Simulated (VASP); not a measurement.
# Native point defects of TlS, part 6 of 6

Wanted: a map of the native defects of TlS, all in one supercell and at one level. The start is a cell from a database of measured crystal structures.

VASP 6.6.1, plane waves and PAW; the level of theory is named at each step.

So far, formation energy of the neutral defect (eV): step 7 (this defect's formation energies, 31 atoms, defect vacancy …) 1.30; step 9 (Tl16S15, element S, defect S vacancy) 0.773.

The database entry behind the starting cell is an old determination (1949), so it need not match the best structure at ambient conditions.

**10. Relaxing the defect, 32 atoms, defect Tl on the S site**

This step: PBEsol; plane waves and PAW (Tl, S) (VASP 6.6.1).

System of this step: Tl17S15. The cell holds 32 atoms: 17 Tl and 15 S. Its edges and angles: a = 7.684 Å, b = 7.684 Å, c = 13.730 Å, α = 90.0°, β = 90.0°, γ = 90.0°. It derives from TlS. Nearest the centre at fractional (0.182, 0.318, 0.250): Tl17 at 0.00 Å, Tl11 at 2.61 Å, Tl13 at 2.61 Å, Tl4 at 3.30 Å, Tl7 at 3.30 Å, Tl5 at 3.30 Å, Tl1 at 3.30 Å, S25 at 3.74 Å.

Input file INCAR:

```
SYSTEM = Tl17S15
PREC = Normal
ENCUT = 300
EDIFF = 1E-05
NELM = 120
ISMEAR = 1
SIGMA = 0.2
LREAL = Auto
ALGO = Fast
GGA = PS
LORBIT = 11
LWAVE = False
LCHARG = .TRUE.
KPAR = 4
NCORE = 2
IBRION = 2
NSW = 50
ISIF = 2
EDIFFG = -0.03
POTIM = 0.4
MAXMIX = 40
ISYM = 2
```

Input file POSCAR:

```
Tl17S15
1.0
    7.6839636396      0.0000000000      0.0000000000
    0.0000000000      7.6839636396      0.0000000000
    0.0000000000      0.0000000000     13.7301027604
Tl S
17 15
Direct
    0.0000000000      0.0000000000      0.3750000000
    0.0000000000      0.0000000000      0.8750000000
    0.5000000000      0.5000000000      0.6250000000
    0.5000000000      0.5000000000      0.1250000000
    0.0000000000      0.0000000000      0.1250000000
    0.0000000000      0.0000000000      0.6250000000
    0.5000000000      0.5000000000      0.3750000000
    0.5000000000      0.5000000000      0.8750000000
    0.5000000000      0.0000000000      0.1250000000
    0.5000000000      0.0000000000      0.6250000000
    0.0000000000      0.5000000000      0.3750000000
    0.0000000000      0.5000000000      0.8750000000
    0.0000000000      0.5000000000      0.1250000000
    0.0000000000      0.5000000000      0.6250000000
    0.5000000000      0.0000000000      0.3750000000
    0.5000000000      0.0000000000      0.8750000000
    0.1815557600      0.3184442400      0.2500000000
    0.1815557600      0.3184442400      0.7500000000
    0.6815557600      0.8184442400      0.5000000000
    0.6815557600      0.8184442400      0.0000000000
    0.3184442400      0.8184442400      0.2500000000
    0.3184442400      0.8184442400      0.7500000000
    0.8184442400      0.3184442400      0.5000000000
    0.8184442400      0.3184442400      0.0000000000
    0.3184442400      0.1815557600      0.0000000000
    0.3184442400      0.1815557600      0.5000000000
    0.8184442400      0.6815557600      0.2500000000
    0.8184442400      0.6815557600      0.7500000000
    0.1815557600      0.6815557600      0.0000000000
    0.1815557600      0.6815557600      0.5000000000
    0.6815557600      0.1815557600      0.2500000000
    0.6815557600      0.1815557600      0.7500000000
```

Input file KPOINTS:

```
Automatic mesh
0
Monkhorst-Pack
3 3 2
0 0 0
```

PAW data sets: Tl and S (PBE family, release 64).

Started as:

```bash
$ mpirun -np 8 vasp_std
```

Output:

```text
[... set-up lines as in an earlier step ...]
 entering main loop
       N       E                     dE             d eps       ncg     rms          rms(c)
DAV:   1     0.104090908902E+04    0.10409E+04   -0.30913E+04   696   0.824E+02
DAV:   2     0.609099924272E+02   -0.98000E+03   -0.95383E+03   857   0.197E+02
DAV:   3    -0.113450537910E+03   -0.17436E+03   -0.17127E+03  1010   0.962E+01
DAV:   4    -0.119358837564E+03   -0.59083E+01   -0.58045E+01   960   0.204E+01
[...]
RMM:  14    -0.114328819579E+03   -0.17096E-04   -0.17194E-04   707   0.257E-02    0.234E-02
RMM:  15    -0.114328797454E+03    0.22126E-04   -0.16567E-04   771   0.246E-02    0.395E-03
RMM:  16    -0.114328799930E+03   -0.24766E-05   -0.27928E-05   441   0.127E-02
   1 F= -.11432880E+03 E0= -.11431702E+03  d E =-.114329E+03
[... from here on, the cycles between the ionic steps are left out ...]
   2 F= -.11467269E+03 E0= -.11466190E+03  d E =-.343894E+00
   5 F= -.11507920E+03 E0= -.11506942E+03  d E =-.216476E+00
   9 F= -.11533894E+03 E0= -.11533365E+03  d E =-.102804E+00
  13 F= -.11546837E+03 E0= -.11545918E+03  d E =-.343883E-01
  17 F= -.11552947E+03 E0= -.11551979E+03  d E =-.254542E-01
  21 F= -.11555946E+03 E0= -.11555031E+03  d E =-.641981E-02
  25 F= -.11557753E+03 E0= -.11556966E+03  d E =-.150767E-01
  29 F= -.11559880E+03 E0= -.11559163E+03  d E =-.699445E-02
  33 F= -.11561847E+03 E0= -.11561203E+03  d E =-.540010E-02
  37 F= -.11562884E+03 E0= -.11562323E+03  d E =-.705857E-02
  41 F= -.11564152E+03 E0= -.11563685E+03  d E =-.593885E-02
  45 F= -.11564772E+03 E0= -.11564338E+03  d E =-.217633E-02
  47 F= -.11565008E+03 E0= -.11564593E+03  d E =-.236505E-02
  48 F= -.11565169E+03 E0= -.11564765E+03  d E =-.161307E-02
 trial-energy change:   -0.001613  1 .order   -0.001526   -0.002121   -0.000931
 step:   3.6933(harm=  4.4623)  dis= 0.00933  next Energy=  -115.651925 (dE=-0.184E-02)
 reached required accuracy - stopping structural energy minimisation
```

The job ended after 6.8 min (8 MPI ranks of AMD EPYC 7R43, shared host; peak memory 1.8 GiB).

OUTCAR, selected parts (step 10):

```text
  Total       -0.1725304     -0.1725304      3.5604640     -1.3416255      0.0000000      0.0000000
  in kB       -0.3409822     -0.3409822      7.0367608     -2.6515357      0.0000000      0.0000000
  external PRESSURE =       2.1182655 kB  Pullay stress =       0.0000000 kB

 POSITION                                       TOTAL-FORCE (eV/Angst)
 -----------------------------------------------------------------------------------
      7.60411      7.31775      5.21987         0.008841     -0.010036      0.003120
      7.62337      0.19994     11.98645        -0.004842      0.007033      0.000697
      3.64204      3.90258      8.60870        -0.007033      0.004842     -0.000697
      4.20819      3.92184      1.64518         0.010036     -0.008841     -0.003120
      7.60411      7.31775      1.64518         0.008841     -0.010036     -0.003120
      7.62337      0.19994      8.60870        -0.004842      0.007033     -0.000697
      4.20819      3.92184      5.21987         0.010036     -0.008841      0.003120
      3.64204      3.90258     11.98645        -0.007033      0.004842      0.000697
      3.98423      7.54171      1.65090        -0.001369      0.001369      0.014162
      3.72895      0.11303      8.59045         0.009607     -0.009607      0.011893
      0.27620      3.56578      5.21943         0.001147     -0.001147      0.008658
      7.49064      4.03531     12.01919         0.006087     -0.006087     -0.008904
      0.27620      3.56578      1.64563         0.001147     -0.001147     -0.008658
      7.49064      4.03531      8.57597         0.006087     -0.006087      0.008904
[...]
-----------------------------------------------------------------------------------
    total drift:                                0.014366     -0.014366     -0.000000

  FREE ENERGIE OF THE ION-ELECTRON SYSTEM (eV)
  ---------------------------------------------------
  free  energy   TOTEN  =      -115.6516945110 eV

  energy  without entropy=     -115.6395736909  energy(sigma->0) =     -115.64765424

[... 2 parts as in an earlier step ...]

[... 2 further parts left out ...]
[key lines of the parts left out:]
E-fermi :   3.6038
```

Step by step (22 of 48):

| step | energy less that of the first step (eV) | largest force (eV/Å) |
| --- | --- | --- |
| 1 | 0.0000 | 2.3106 |
| 3 | -0.5163 | 0.7519 |
| 5 | -0.7504 | 0.5364 |
| 8 | -0.9935 | 0.2396 |
| 10 | -1.0661 | 0.1943 |
| 12 | -1.1389 | 0.2321 |
| 14 | -1.1687 | 0.1106 |
| 17 | -1.2007 | 0.2507 |
| 19 | -1.2228 | 0.1419 |
| 21 | -1.2307 | 0.1139 |
| 23 | -1.2390 | 0.1116 |
| 26 | -1.2504 | 0.1459 |
| 28 | -1.2630 | 0.1367 |
| 30 | -1.2743 | 0.1989 |
| 32 | -1.2843 | 0.1491 |
| 35 | -1.2970 | 0.1006 |
| 37 | -1.3000 | 0.0937 |
| 39 | -1.3068 | 0.0968 |
| 41 | -1.3127 | 0.1104 |
| 44 | -1.3187 | 0.0569 |
| 46 | -1.3210 | 0.0629 |
| 48 | -1.3229 | 0.0281 |

The atoms that moved most (Å):

| atom | dx | dy | dz | length |
| --- | --- | --- | --- | --- |
| Tl17 | 0.630 | -0.630 | 0.000 | 0.892 |
| Tl13 | 0.276 | -0.276 | -0.071 | 0.397 |
| Tl11 | 0.276 | -0.276 | 0.071 | 0.397 |
| Tl1 | -0.080 | -0.366 | 0.071 | 0.381 |
| Tl7 | 0.366 | 0.080 | 0.071 | 0.381 |
| Tl5 | -0.080 | -0.366 | -0.071 | 0.381 |
| Tl4 | 0.366 | 0.080 | -0.071 | 0.381 |
| Tl12 | -0.193 | 0.193 | 0.005 | 0.273 |

Final coordinates:

```xyz
32
Lattice="7.6840 0.0000 0.0000 0.0000 7.6840 0.0000 0.0000 0.0000 13.7301" Properties=species:S:1:pos:R:3 pbc="T T T"
Tl   -0.0799   -0.3662    5.2199
Tl   -0.0606    0.1999   11.9865
Tl    3.6420    3.9026    8.6087
Tl    4.2082    3.9218    1.6452
Tl   -0.0799   -0.3662    1.6452
Tl   -0.0606    0.1999    8.6087
Tl    4.2082    3.9218    5.2199
Tl    3.6420    3.9026   11.9865
Tl    3.9842   -0.1423    1.6509
Tl    3.7290    0.1130    8.5905
Tl    0.2762    3.5658    5.2194
Tl   -0.1933    4.0353   12.0192
Tl    0.2762    3.5658    1.6456
Tl   -0.1933    4.0353    8.5760
Tl    3.9842   -0.1423    5.2141
Tl    3.7290    0.1130   12.0047
Tl    2.0255    1.8164    3.4325
S     1.2340    2.6080   10.2976
S     5.2648    6.2611    7.0192
S     5.2648    6.2611   -0.1542
S     2.4625    6.3340    3.4325
S     2.3433    6.3911   10.2976
S     6.1067    2.4851    7.0219
S     6.1067    2.4851   -0.1569
S     2.4411    1.4009    0.1579
S     2.4411    1.4009    6.7071
S     6.3574    5.1686    3.4325
S     6.1074    5.4185   10.2976
S     1.3569    5.4192   -0.1569
S     1.3569    5.4192    7.0219
S     5.1919    1.3795    3.4325
S     5.1348    1.4987   10.2976
```

The run ended after 48 ionic steps, 1.323 eV below its first step, once the forces on the free atoms met EDIFFG = -0.03.

Tl left its start by 0.89 Å, and its nearest neighbours now lie at 3.05, 3.05 and 3.20 Å.

**11. This defect's formation energies, 32 atoms, defect substitution, element S**

This step: point defect, PBEsol; plane waves and PAW (VASP 6.6.1).

No new run; the numbers come from the runs before.

The formation energy is the energy of the relaxed defect cell less that of the perfect cell, with each removed atom booked to its reference and each added atom taken from it.

References, in eV an atom: S -4.351 (S8 molecule) and Tl -2.639 (crystal P6_3/mmc). They were run at the supercell's cutoff and functional, without U, and count both elements from their own phases.

The formation energy is 0.541 eV, and the largest move of an atom 0.89 Å.

**12. The defect cell, 32 atoms, defect S on the Tl site**

This step: PBEsol; plane waves and PAW (S, Tl) (VASP 6.6.1).

System of this step: Tl15S17. The cell holds 32 atoms: 17 S and 15 Tl. Its edges and angles: a = 7.684 Å, b = 7.684 Å, c = 13.730 Å, α = 90.0°, β = 90.0°, γ = 90.0°. It derives from TlS. Nearest the centre at fractional (0.000, 0.000, 0.375): S1 at 0.00 Å, S2 at 3.30 Å, S6 at 3.30 Å, S11 at 3.30 Å, S16 at 3.30 Å, S15 at 3.30 Å, S8 at 3.30 Å, S4 at 3.30 Å.

INCAR: that of step 10 with these lines changed.

```diff
@@ -1,2 +1,2 @@
-SYSTEM = Tl17S15
+SYSTEM = Tl15S17
 PREC = Normal
```

Input file POSCAR:

```
Tl15S17
1.0
    7.6839636396      0.0000000000      0.0000000000
    0.0000000000      7.6839636396      0.0000000000
    0.0000000000      0.0000000000     13.7301027604
S Tl
17 15
Direct
    0.0000000000      0.0000000000      0.3750000000
    0.1815557600      0.3184442400      0.2500000000
    0.1815557600      0.3184442400      0.7500000000
    0.6815557600      0.8184442400      0.5000000000
    0.6815557600      0.8184442400      0.0000000000
    0.3184442400      0.8184442400      0.2500000000
    0.3184442400      0.8184442400      0.7500000000
    0.8184442400      0.3184442400      0.5000000000
    0.8184442400      0.3184442400      0.0000000000
    0.3184442400      0.1815557600      0.0000000000
    0.3184442400      0.1815557600      0.5000000000
    0.8184442400      0.6815557600      0.2500000000
    0.8184442400      0.6815557600      0.7500000000
    0.1815557600      0.6815557600      0.0000000000
    0.1815557600      0.6815557600      0.5000000000
    0.6815557600      0.1815557600      0.2500000000
    0.6815557600      0.1815557600      0.7500000000
    0.0000000000      0.0000000000      0.8750000000
    0.5000000000      0.5000000000      0.6250000000
    0.5000000000      0.5000000000      0.1250000000
    0.0000000000      0.0000000000      0.1250000000
    0.0000000000      0.0000000000      0.6250000000
    0.5000000000      0.5000000000      0.3750000000
    0.5000000000      0.5000000000      0.8750000000
    0.5000000000      0.0000000000      0.1250000000
    0.5000000000      0.0000000000      0.6250000000
    0.0000000000      0.5000000000      0.3750000000
    0.0000000000      0.5000000000      0.8750000000
    0.0000000000      0.5000000000      0.1250000000
    0.0000000000      0.5000000000      0.6250000000
    0.5000000000      0.0000000000      0.3750000000
    0.5000000000      0.0000000000      0.8750000000
```

KPOINTS is that of step 10.

The projector-augmented-wave data sets are S and Tl (PBE family, release 64).

Started as:

```bash
$ mpirun -np 8 vasp_std
```

Output:

```text
[banner, memory and clock lines left out]
running    8 mpi-ranks, on    1 nodes
[...]
[... a notice as in an earlier step ...]

 LDA part: xc-table for (Slater+PW92), standard interpolation
 POSCAR, INCAR and KPOINTS ok, starting setup
[...]
entering main loop
       N       E                     dE             d eps       ncg     rms          rms(c)
DAV:   1     0.108195625398E+04    0.10820E+04   -0.33118E+04   540   0.838E+02
DAV:   2     0.614322419863E+02   -0.10205E+04   -0.99152E+03   672   0.198E+02
DAV:   3    -0.114783644469E+03   -0.17622E+03   -0.17360E+03   796   0.974E+01
DAV:   4    -0.120070451831E+03   -0.52868E+01   -0.51925E+01   696   0.196E+01
[...]
RMM:  14    -0.115718645010E+03    0.35040E-03   -0.96223E-04   592   0.667E-02    0.305E-02
RMM:  15    -0.115718660923E+03   -0.15913E-04   -0.41215E-04   621   0.410E-02    0.242E-02
RMM:  16    -0.115718666653E+03   -0.57296E-05   -0.58740E-05   429   0.176E-02
   1 F= -.11571867E+03 E0= -.11569973E+03  d E =-.115719E+03
[... from here on, the cycles between the ionic steps are left out ...]
   2 F= -.11573965E+03 E0= -.11572181E+03  d E =-.209847E-01
   3 F= -.11578616E+03 E0= -.11577215E+03  d E =-.674913E-01
   5 F= -.11583617E+03 E0= -.11582935E+03  d E =-.216598E-01
   7 F= -.11583015E+03 E0= -.11583326E+03  d E =-.156439E-01
   9 F= -.11591853E+03 E0= -.11591657E+03  d E =-.371847E-01
  11 F= -.11594014E+03 E0= -.11593748E+03  d E =-.587928E-01
  13 F= -.11597648E+03 E0= -.11597530E+03  d E =-.363376E-01
  15 F= -.11597917E+03 E0= -.11597840E+03  d E =-.390307E-01
  17 F= -.11600898E+03 E0= -.11600655E+03  d E =-.298118E-01
  19 F= -.11601957E+03 E0= -.11601834E+03  d E =-.105937E-01
  21 F= -.11602140E+03 E0= -.11601935E+03  d E =-.182326E-02
  23 F= -.11602145E+03 E0= -.11601949E+03  d E =-.187138E-02
  24 F= -.11602205E+03 E0= -.11602029E+03  d E =-.603628E-03
 trial-energy change:   -0.000604  1 .order   -0.000596   -0.001160   -0.000032
 step:   3.0358(harm=  3.0358)  dis= 0.00824  next Energy=  -116.022042 (dE=-0.597E-03)
 reached required accuracy - stopping structural energy minimisation
```

It took 3.7 min on 8 MPI ranks; peak memory 1.7 GiB; 29 min of CPU time.

Parts of OUTCAR (step 12):

```text
  Total       -3.8704400     -3.8704400     -3.7721676      0.0000000      0.0000000      0.0000000
  in kB       -7.6493853     -7.6493853     -7.4551634      0.0000000      0.0000000      0.0000000
  external PRESSURE =      -7.5846447 kB  Pullay stress =       0.0000000 kB

 POSITION                                       TOTAL-FORCE (eV/Angst)
 -----------------------------------------------------------------------------------
      0.00000      0.00000      5.14879         0.000000      0.000000      0.000000
      1.49153      2.54818      3.43573         0.008579     -0.010959     -0.010573
      1.42378      2.46317     10.30800        -0.002650     -0.011012     -0.001252
      5.13578      6.19243      6.86185         0.010959     -0.008579      0.010573
      5.22080      6.26018     13.71968         0.011012      0.002650      0.001252
      2.54818      6.19243      3.43573        -0.010959     -0.008579     -0.010573
      2.46317      6.26018     10.30800        -0.011012      0.002650     -0.001252
      6.19243      2.54818      6.86185        -0.008579     -0.010959      0.010573
      6.26018      2.46317     13.71968         0.002650     -0.011012      0.001252
      2.46317      1.42378     13.71968        -0.011012     -0.002650      0.001252
      2.54818      1.49153      6.86185        -0.010959      0.008579      0.010573
      6.19243      5.13578      3.43573        -0.008579      0.010959     -0.010573
      6.26018      5.22080     10.30800         0.002650      0.011012     -0.001252
      1.42378      5.22080     13.71968        -0.002650      0.011012      0.001252
[...]
-----------------------------------------------------------------------------------
    total drift:                               -0.000000      0.000000      0.000000

  FREE ENERGIE OF THE ION-ELECTRON SYSTEM (eV)
  ---------------------------------------------------
  free  energy   TOTEN  =      -116.0220491074 eV

  energy  without entropy=     -116.0167573609  energy(sigma->0) =     -116.02028519

[... 2 parts as in an earlier step ...]

[... 2 further parts left out ...]
[key lines of the parts left out:]
E-fermi :   3.2447
```

Relaxation path (22 of 24):

| step | energy less that of the first step (eV) | largest force (eV/Å) |
| --- | --- | --- |
| 1 | 0.0000 | 0.4310 |
| 2 | -0.0210 | 0.4083 |
| 3 | -0.0675 | 0.3439 |
| 4 | -0.0958 | 0.2323 |
| 5 | -0.1175 | 0.2187 |
| 6 | -0.1574 | 0.2022 |
| 8 | -0.1627 | 0.2365 |
| 9 | -0.1999 | 0.1639 |
| 10 | -0.2213 | 0.1399 |
| 11 | -0.2215 | 0.1443 |
| 12 | -0.2376 | 0.1231 |
| 13 | -0.2578 | 0.1137 |
| 14 | -0.2349 | 0.2866 |
| 15 | -0.2605 | 0.1502 |
| 16 | -0.2777 | 0.0985 |
| 17 | -0.2903 | 0.1623 |
| 19 | -0.3009 | 0.0608 |
| 20 | -0.3024 | 0.0442 |
| 21 | -0.3027 | 0.0417 |
| 22 | -0.3028 | 0.0313 |
| 23 | -0.3028 | 0.0343 |
| 24 | -0.3034 | 0.0175 |

The atoms that moved most (Å):

| atom | dx | dy | dz | length |
| --- | --- | --- | --- | --- |
| Tl21 | 0.000 | 0.000 | 0.568 | 0.568 |
| Tl22 | 0.000 | 0.000 | -0.568 | 0.568 |
| S2 | 0.096 | 0.101 | 0.003 | 0.140 |
| S6 | 0.101 | -0.096 | 0.003 | 0.140 |
| S8 | -0.096 | 0.101 | -0.003 | 0.140 |
| S11 | 0.101 | 0.096 | -0.003 | 0.140 |
| S16 | -0.101 | 0.096 | 0.003 | 0.140 |
| S15 | 0.096 | -0.101 | -0.003 | 0.140 |

The relaxed structure:

```
S Tl
1.0
     7.68396    0.00000    0.00000
     0.00000    7.68396    0.00000
     0.00000    0.00000   13.73010
S Tl
17 15
Direct
  0.00000 0.00000 0.37500
  0.19411 0.33162 0.25023
  0.18529 0.32056 0.75076
  0.66838 0.80589 0.49977
  0.67944 0.81471 0.99924
  0.33162 0.80589 0.25023
  0.32056 0.81471 0.75076
  0.80589 0.33162 0.49977
  0.81471 0.32056 0.99924
  0.32056 0.18529 0.99924
  0.33162 0.19411 0.49977
  0.80589 0.66838 0.25023
  0.81471 0.67944 0.75076
  0.18529 0.67944 0.99924
  0.19411 0.66838 0.49977
  0.66838 0.19411 0.25023
  0.67944 0.18529 0.75076
  0.00000 0.00000 0.87500
  0.50000 0.50000 0.62602
  0.50000 0.50000 0.12398
  0.00000 0.00000 0.16636
  0.00000 0.00000 0.58364
  0.50000 0.50000 0.37500
  0.50000 0.50000 0.87500
  0.50000 0.00000 0.12339
  0.50000 0.00000 0.62661
  0.00000 0.50000 0.37500
  0.00000 0.50000 0.87500
  0.00000 0.50000 0.12339
  0.00000 0.50000 0.62661
  0.50000 0.00000 0.37500
  0.50000 0.00000 0.87500
```

The run ended after 24 ionic steps, 0.303 eV below its first step, once the forces on the free atoms met EDIFFG = -0.03.

The 10 first neighbours (S and Tl) lie 3.33 Å from the site on average (3.30 to 3.43) in the perfect crystal and 3.30 Å on average from the atom on it after the relaxation (-0.6 %, spread from 2.86 to 3.41 Å).

**13. Energies of this defect, 32 atoms, defect substitution, element Tl**

This step: point defect, PBEsol; plane waves and PAW (VASP 6.6.1).

Derived from the runs above.

Formation energy:

| formation energy (eV) | largest move (Å) |
| --- | --- |
| 3.594 | 0.5679 |

E_f is E(defect cell) less E(perfect cell), corrected for the atoms exchanged with their references.

References, in eV an atom: S -4.351 (S8 molecule) and Tl -2.639 (crystal P6_3/mmc). They were run at the supercell's cutoff and functional, without U, and count both elements from their own phases.

The formation energy is 3.594 eV, and the largest move of an atom 0.57 Å.

**14. All defects in both limits**

This step: native point defects, PBEsol; plane waves and PAW (VASP 6.6.1).

Derived from the runs above.

Neutral cells; the limits come from the host's formation enthalpy alone. Formation energies:

| defect | charge | formation energy, Tl-rich (eV) | formation energy, S-rich (eV) |
| --- | --- | --- | --- |
| Tl vacancy | 0 | 1.302 | 0.923 |
| S vacancy | 0 | 0.394 | 0.773 |
| Tl on the S site | 0 | 0.162 | 0.92 |
| S on the Tl site | 0 | 3.973 | 3.215 |

**15. Results**

```
host formation enthalpy : -0.189 eV/atom
```

What this shows: In the Tl-rich limit the cheapest defect is the Tl on the S site, at 0.16 eV. In the S-rich limit the cheapest defect is the S vacancy, at 0.77 eV. S counts from free molecules, which lie above the solid by its heat of sublimation. The supercell of 32 atoms is small. Potential shifts are not applied, only the charges listed were run, and a negative energy means that the Fermi level can't reach that place or the limit lies outside the host's range, or that the host's structure gives way. Each defect was run on one site, no other kinds were tried, and all belong to one structure, the phase of space group I4/mcm. The limits are set by the pure elements; where other compounds of the two lie between, the true range is narrower and the order of defects can differ.

[Lines on the potential files, build, host, timing and source positions are cut from VASP's logs without a mark.]

[Logs are printed without paths, hosts, clocks, repeated set-up lines and the standing remarks that a program may print on its own settings, such as how far it seeks lower states.]

[Hosts, paths, dates, database ids (printed as entryN), source tags and the programs' standing remarks are cut or masked in the printed files.]

[In band tables of VASP the shares of atoms and orbitals are scaled to a sum of 1 inside the atoms' spheres.]

[Runs that stopped without an error message from VASP are left out.]
